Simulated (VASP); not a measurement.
# LiLaSO (P4/nmm) in VASP: a series of runs

The runs below take LiLaSO through single point, relaxation of cell and atoms, with PBEsol.

Everything below comes from runs of VASP 6.6.1. Logs are shortened: lines on timing, memory, paths and dates and some standing lists are left out, and cuts for length are marked.

## (1) The cell of the first run

The structure is tetragonal, space group P4/nmm (No. 129). Conventional cell: a = 3.975 Å, b = 3.975 Å, c = 8.633 Å, α = 90.00°, β = 90.00°, γ = 90.00°. La (site symmetry 4mm) has 4 O at 2.34 Å within 3.1 Å. Within 3.2 Å of Li (site symmetry -4m2) lie 4 S at 2.43 Å and 4 Li at 2.81 Å. Within 3.1 Å of O (site symmetry -4m2) lie 4 La at 2.34 Å and 4 O at 2.81 Å. S (site symmetry 4mm) has 4 Li at 2.43 Å and 4 La at 3.27 Å within 3.3 Å.

## (2) Single point, PBEsol

File INCAR:

```
SYSTEM = LiLaSO
PREC     = Accurate       ! precision mode
ENCUT    = 520            ! plane-wave cutoff, eV
EDIFF    = 1E-7           ! SCF threshold, eV
ISMEAR   = 0              ! smearing method
SIGMA    = 0.02           ! smearing width, eV
LREAL    = .FALSE.        ! projectors in reciprocal space
LASPH    = .TRUE.         ! aspherical terms in the spheres
NELM     = 100            ! most SCF steps
ALGO     = Normal         ! electronic algorithm
ISIF     = 2              ! what is computed and relaxed
LWAVE    = .FALSE.        ! write WAVECAR
LCHARG   = .FALSE.        ! write CHGCAR
GGA      = PS             ! functional
NBANDS   = 36             ! bands
```

File KPOINTS:

```
regular mesh
0
G
  6 6 4
  0 0 0
```

File POSCAR:

```
LiLaSO
1.0
    3.9750031287      0.0000000000      0.0000000000
    0.0000000000      3.9750031287      0.0000000000
    0.0000000000      0.0000000000      8.6325032221
La Li O S
2 2 2 2
Direct
    0.0000000000      0.5000000000      0.8560084690
    0.5000000000      0.0000000000      0.1439915310
    0.5000000000      0.5000000000      0.5000000000
    0.0000000000      0.0000000000      0.5000000000
    0.0000000000      0.0000000000      0.0000000000
    0.5000000000      0.5000000000      0.0000000000
    0.5000000000      0.0000000000      0.6629011659
    0.0000000000      0.5000000000      0.3370988341
```

Potentials or basis: VASP PAW PBE potentials, release 64 (La, Li_sv, O, S).

Run with:

```
$ cat potpaw_PBE.64/La/POTCAR potpaw_PBE.64/Li_sv/POTCAR potpaw_PBE.64/O/POTCAR potpaw_PBE.64/S/POTCAR > POTCAR
$ mpirun -np 1 vasp_std > vasp.out
```

OUTCAR:

```text
SYSTEM = LiLaSO
   PREC = Accurate
   ENCUT = 520
   EDIFF = 1E-7
   ISMEAR = 0
   LREAL = .FALSE.
   LASPH = .TRUE.
   NELM = 100
   ISIF = 2
   GGA = PS

 ion  position               nearest neighbor table
   1  0.000  0.500  0.856-   5 2.34   6 2.34   5 2.34   6 2.34
   2  0.500  0.000  0.144-   5 2.34   6 2.34   6 2.34   5 2.34
   3  0.500  0.500  0.500-   7 2.43   8 2.43   7 2.43   8 2.43
   4  0.000  0.000  0.500-   7 2.43   8 2.43   8 2.43   7 2.43
   5  0.000  0.000  0.000-   1 2.34   2 2.34   1 2.34   2 2.34
   6  0.500  0.500  0.000-   1 2.34   2 2.34   2 2.34   1 2.34
   7  0.500  0.000  0.663-   3 2.43   4 2.43   3 2.43   4 2.43
   8  0.000  0.500  0.337-   3 2.43   4 2.43   4 2.43   3 2.43

  LATTYP: Found a simple tetragonal cell.
 ALAT       =     3.9750031287
 C/A-ratio  =     2.1716972145

  Lattice vectors:

 A1 = (   3.9750031287,   0.0000000000,   0.0000000000)
 A2 = (   0.0000000000,   3.9750031287,   0.0000000000)
 A3 = (   0.0000000000,   0.0000000000,   8.6325032221)

Analysis of symmetry for initial positions (statically):
=====================================================================
 Subroutine PRICEL returns:
 Original cell was already a primitive cell.

 Routine SETGRP: Setting up the symmetry group for a
 simple tetragonal supercell.

 Subroutine GETGRP returns: Found 16 space group operations
 (whereof  8 operations were pure point group operations)
 out of a pool of 16 trial point group operations.

The static configuration has the point symmetry D_2d.
 The point group associated with its full space group is D_4h.

Analysis of symmetry for dynamics (positions and initial velocities):
=====================================================================
 Subroutine PRICEL returns:
 Original cell was already a primitive cell.

 Routine SETGRP: Setting up the symmetry group for a
 simple tetragonal supercell.

 Subroutine GETGRP returns: Found 16 space group operations
 (whereof  8 operations were pure point group operations)
 out of a pool of 16 trial point group operations.

The dynamic configuration has the point symmetry D_2d.
 The point group associated with its full space group is D_4h.

 Subroutine INISYM returns: Found 16 space group operations
 (whereof  8 operations are pure point group operations),
 and found     1 'primitive' translations

----------------------------------------------------------------------------------------

[... 104 lines left out ...]
   EDIFF  = 0.1E-06   stopping-criterion for ELM
   LREAL  =      F    real-space projection
   EDIFFG = 0.1E-05   stopping-criterion for IOM
   NSW    =      0    number of steps for IOM
   IBRION =     -1    ionic relax: 0-MD 1-quasi-New 2-CG
   NFREE  =      0    steps in history (QN), initial steepest desc. (CG)
   ISIF   =      2    stress and relaxation
   ISYM   =      2    0-nonsym 1-usesym 2-fastsym
   POTIM  = 0.5000    time-step for ionic-motion
   TEBEG  =    0.0;   TEEND  =   0.0 temperature during run
   PSTRESS=    0.0 pullay stress
   NELECT =      52.0000    total number of electrons
   NUPDOWN=      -1.0000    fix difference up-down
   EMIN   =  10.00;   EMAX   =-10.00  energy-range for DOS
   EFERMI =   0.00;   METHOD = LEGACY
   ISMEAR =     0;   SIGMA  =   0.02  broadening in eV -4-tet -1-fermi 0-gaus
   EFERMI_NEDOS =   21; number of points for ismear=-14 and -15
   IALGO  =     38    algorithm
   IMIX   =      4    mixing-type and parameters
     AMIX     =   0.40;   BMIX     =  1.00
     AMIX_MAG =   1.60;   BMIX_MAG =  1.00
  volume/ion in A,a.u.               =      17.05       115.06
  Fermi-wavevector in a.u.,A,eV,Ry     =   1.187058  2.243215 19.172070  1.409107
  Thomas-Fermi vector in A             =   2.323218
   LORBIT       =      0    0 simple, 1 ext, 2 COOP (PROOUT), +10 PAW based schemes
   GGA     = PS    functional components
   LHFCALC =     F    Hartree Fock is set to
   AEXX    =    0.0000 exact exchange contribution
   IVDW    =     0    specifies the selected vdW correction
   LEPSILON=     F    determine dielectric tensor
   LRPA    =     F    only Hartree local field effects (RPA)
 non-spin polarized calculation
 Gauss-broadening in eV      SIGMA  =   0.02
  energy-cutoff  :      520.00
  volume of cell :      136.40
 maximum number of plane-waves:      3728
 NGX is ok and might be reduce to    30
   NGX = 15   NGY = 15   NGZ = 33

 number of electron      51.9999972 magnetization

 Free energy of the ion-electron system (eV)
  ---------------------------------------------------
  ext. energy  EPLUGINS =         0.00000000
  ---------------------------------------------------
  free energy    TOTEN  =       -53.96438215 eV

  energy without entropy =      -53.96438215  energy(sigma->0) =      -53.96438215

 E-fermi :   5.0235     XC(G=0): -10.0603

 val. band max:        4.9270108714   @ k =   0.0000   0.0000   0.0000
 cond. band min:       7.9979421380   @ k =   0.0000   0.0000   0.0000
 fundamental gap:      3.0709312666
 Fermi energy:         5.0235178629

 k-point     1 :       0.0000    0.0000    0.0000
  band No.  band energies     occupation
      1     -38.5189      2.00000
      2     -38.4827      2.00000
      3     -25.4753      2.00000
      4     -25.2280      2.00000
      5     -12.8392      2.00000
      6     -11.3458      2.00000
[... 925 lines left out ...]
     35       9.7520      0.00000
     36       9.7521      0.00000

 [... further k-points ...]
[... 5 lines left out ...]
  --------------------------------------------------------------------------------------
  -------------------------------------------------------------------------------------
  Total       -0.0903282     -0.0903282     -0.0859522      0.0000000      0.0000000      0.0000000
  in kB       -1.0610173     -1.0610173     -1.0096147      0.0000000      0.0000000      0.0000000
  external PRESSURE =      -1.0438831 kB  Pullay stress =       0.0000000 kB

 VOLUME and BASIS-vectors are now :
 -----------------------------------------------------------------------------
  energy-cutoff  :      520.00
  volume of cell :      136.40
      direct lattice vectors                 reciprocal lattice vectors
     3.975003129  0.000000000  0.000000000     0.251572129  0.000000000  0.000000000
     0.000000000  3.975003129  0.000000000     0.000000000  0.251572129  0.000000000
     0.000000000  0.000000000  8.632503222     0.000000000  0.000000000  0.115841254

 POSITION                                       TOTAL-FORCE (eV/Angst)
 -----------------------------------------------------------------------------------
      0.00000      1.98750      7.38950        -0.000000     -0.000000      0.007577
      1.98750      0.00000      1.24301         0.000000     -0.000000     -0.007577
      1.98750      1.98750      4.31625        -0.000000     -0.000000      0.000000
      0.00000      0.00000      4.31625         0.000000     -0.000000      0.000000
      0.00000      0.00000      0.00000         0.000000      0.000000      0.000000
      1.98750      1.98750      0.00000         0.000000     -0.000000      0.000000
      1.98750      0.00000      5.72250        -0.000000     -0.000000      0.014363
      0.00000      1.98750      2.91001         0.000000     -0.000000     -0.014363
 -----------------------------------------------------------------------------------
    total drift:                                0.000000      0.000000     -0.000000

  FREE ENERGIE OF THE ION-ELECTRON SYSTEM (eV)
  ---------------------------------------------------
  free  energy   TOTEN  =       -53.9643821508 eV

  energy  without entropy=      -53.9643821508  energy(sigma->0) =      -53.96438215
```

Run time: 4.1 min. Hardware: 1 thread of Intel Xeon 6975P-C, shared host; peak memory 0.33 GiB.

What came out:

```
Free energy            : -53.9644 eV
Largest force          : 0.014 eV/Å
Band gap on the k mesh : 3.07 eV
```

Forces on the atoms (eV/Å):
```
La   0.000  0.000  0.008
La   0.000  0.000 -0.008
Li   0.000  0.000  0.000
Li   0.000  0.000  0.000
O    0.000  0.000  0.000
O    0.000  0.000  0.000
S    0.000  0.000  0.014
S    0.000  0.000 -0.014
```

Levels at points of the mesh, in eV from the valence-band top:
| k point | band 23 | band 24 | band 25 | band 26 | band 27 | band 28 | band 29 | band 30 |
| --- | --- | --- | --- | --- | --- | --- | --- | --- |
| (0.00, 0.00, 0.00) | -1.05 | -0.07 | 0.00 | 0.00 | 3.07 | 3.35 | 3.84 | 4.30 |
| (0.50, 0.00, 0.00) | -0.74 | -0.74 | -0.64 | -0.64 | 3.94 | 3.94 | 4.20 | 4.20 |
| (0.50, 0.50, 0.00) | -1.31 | -1.31 | -1.15 | -1.15 | 3.72 | 3.72 | 4.43 | 4.43 |
| (0.00, 0.00, 0.50) | -0.70 | -0.70 | -0.22 | -0.22 | 3.20 | 3.27 | 3.92 | 4.47 |
| (0.50, 0.00, 0.50) | -0.72 | -0.72 | -0.62 | -0.62 | 3.99 | 3.99 | 4.19 | 4.19 |
| (0.50, 0.50, 0.50) | -1.17 | -1.17 | -1.07 | -1.07 | 3.79 | 3.79 | 4.47 | 4.47 |

Caveat: the cutoff is under 1.25 times the usual one of these potentials, so pressure, stress and relaxed cells hold a basis-set (Pulay) error; the PAW data sets were made with another functional, which shifts forces and pressure a little; spin-orbit coupling is left out, which moves the levels of the heavy elements.

[end of part 1 of 2]
